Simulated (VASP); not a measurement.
# Settings for CsSnI₃: energy difference of two geometries

CsSnI₃, Pm-3m (no. 221), 5 atoms in the cell. RSCAN, energy difference of two geometries; PAW potentials Cs_sv, I, Sn_d (PBE set). VASP 6.6.1.

Wanted: energy difference within 0.5 meV/atom.

What the run is for: energy difference; Accuracy asked: standard; Second geometry: volume scaled by 1.04.

The series start from Plane-wave cutoff (eV): 310; k-point mesh: 4 × 4 × 4; Precision mode (PREC): Accurate; Aspherical gradient terms in the spheres (LASPH): yes; Electronic algorithm: ALGO=Normal. Each series keeps the choices made before it, and each single choice may use up half of a tolerance. Times cover all steps of a run.

## Plane-wave cutoff (eV)

| Plane-wave cutoff (eV) | Energy difference (meV/atom) | Time (s) |
|---|---|---|
| 190 | 1.75 | 92 |
| 240 | -0.71 | 96 |
| 280 | -0.60 | 138 |
| 310 | -0.56 | 142 |
| 360 | -0.55 | 187 |
| 420 | -0.68 | 221 |
| 500 | -0.75 | 296 |
| 620 (reference) | -0.71 | 441 |

Chosen: 240, the loosest value from which every tighter one stays within half of the tolerance.

## k-point mesh

| k-point mesh | Energy difference (meV/atom) | Time (s) |
|---|---|---|
| 2 × 2 × 2 | -15.69 | 53 |
| 3 × 3 × 3 | 5.41 | 56 |
| 4 × 4 × 4 | -0.71 | 96 |
| 5 × 5 × 5 | 2.29 | 76 |
| 6 × 6 × 6 | 0.97 | 109 |
| 7 × 7 × 7 (reference) | 1.70 | 124 |

Chosen: 7 × 7 × 7; the next looser run is off by more than half of the tolerance, so convergence isn't shown beyond this value.

## Precision mode (PREC)

| Precision mode (PREC) | Energy difference (meV/atom) | Time (s) |
|---|---|---|
| SingleN | 0.62 | 81 |
| Normal | 1.72 | 68 |
| Accurate (reference) | 1.70 | 124 |

Chosen: Normal.

## Aspherical gradient terms in the spheres (LASPH)

| Aspherical gradient terms in the spheres (LASPH) | Energy difference (meV/atom) | Time (s) |
|---|---|---|
| yes | 1.72 | 68 |
| no | 1.71 | 40 |

Chosen: no, the fastest of those that stay within half of the tolerance.

## Electronic algorithm

| Electronic algorithm | Energy difference (meV/atom) | Time (s) |
|---|---|---|
| ALGO=Normal | 1.71 | 40 |
| ALGO=Fast | 1.71 | 72 |
| ALGO=VeryFast | 1.75 | 55 |
| ALGO=All ISEARCH=1 | 1.71 | 38 |
| ALGO=All ISEARCH=0 | 1.71 | 38 |
| ALGO=Damped TIME=0.4 | 1.71 | 37 |
| ALGO=Damped TIME=0.1 | 1.71 | 62 |

Chosen: ALGO=Normal; no other choice that stays within half of the tolerance saves 30 % of the time.

## All choices together

| Input | Energy difference (meV/atom) | Time (s) |
|---|---|---|
| the program's defaults (naive) | 5.26 | 10 |
| chosen settings | 1.71 | 40 |
| reference settings throughout | 1.76 | 669 |

The chosen settings stay within the tolerance of the reference run, but the reference itself isn't shown to be converged in: k-point mesh.

## The input

INCAR:
```
SYSTEM = CsSnI3
METAGGA  = RSCAN          ! meta-GGA
ISMEAR   = 0              ! smearing method
SIGMA    = 0.03           ! smearing width, eV
LWAVE    = .False.        ! write WAVECAR
LCHARG   = .False.        ! write CHGCAR
ISIF     = 2              ! what is computed and relaxed
PREC     = Normal         ! precision mode
LASPH    = .False.        ! aspherical terms in the spheres
LREAL    = .False.        ! projectors in reciprocal space
ALGO     = Normal         ! electronic algorithm
EDIFF    = 1E-6           ! SCF threshold, eV
NELM     = 120            ! most SCF steps
GGA_COMPAT= .False.      
ENCUT    = 240            ! plane-wave cutoff, eV
EFERMI   = MIDGAP       
LMIXTAU  = .True.       
KPAR     = 2             
```

KPOINTS:
```
Automatic mesh
0
Gamma
  7 7 7
  0 0 0
```

POSCAR.step1:
```
CsSnI3
1.0
    6.2057000000      0.0000000000      0.0000000000
    0.0000000000      6.2057000000      0.0000000000
    0.0000000000      0.0000000000      6.2057000000
Cs I Sn
1 3 1
Direct
    0.0000000000      0.0000000000      0.0000000000
    0.5000000000      0.5000000000      0.0000000000
    0.5000000000      0.0000000000      0.5000000000
    0.0000000000      0.5000000000      0.5000000000
    0.5000000000      0.5000000000      0.5000000000
```

POSCAR.step2:
```
CsSnI3
1.0
    6.2873633123      0.0000000000      0.0000000000
    0.0000000000      6.2873633123      0.0000000000
    0.0000000000      0.0000000000      6.2873633123
Cs I Sn
1 3 1
Direct
    0.0000000000      0.0000000000      0.0000000000
    0.5000000000      0.5000000000      0.0000000000
    0.5000000000      0.0000000000      0.5000000000
    0.0000000000      0.5000000000      0.5000000000
    0.5000000000      0.5000000000      0.5000000000
```

Commands (each step's output is kept before the next begins):
```
cat potpaw_PBE.64/Cs_sv/POTCAR potpaw_PBE.64/I/POTCAR potpaw_PBE.64/Sn_d/POTCAR > POTCAR
cp POSCAR.step1 POSCAR
mpirun -np 2 vasp_std > vasp.out
cp POSCAR.step2 POSCAR
mpirun -np 2 vasp_std > vasp.out
```

The chosen input took VASP 6.6.1 40 s on 2 cores (Intel Xeon 6975P-C (Granite Rapids)), a shared host.

## An input that fails: too few electronic steps

The electronic loop stops at its limit of 5 steps.

Changes against the starting input:
```
- NELM = 120
+ NELM = 5
```
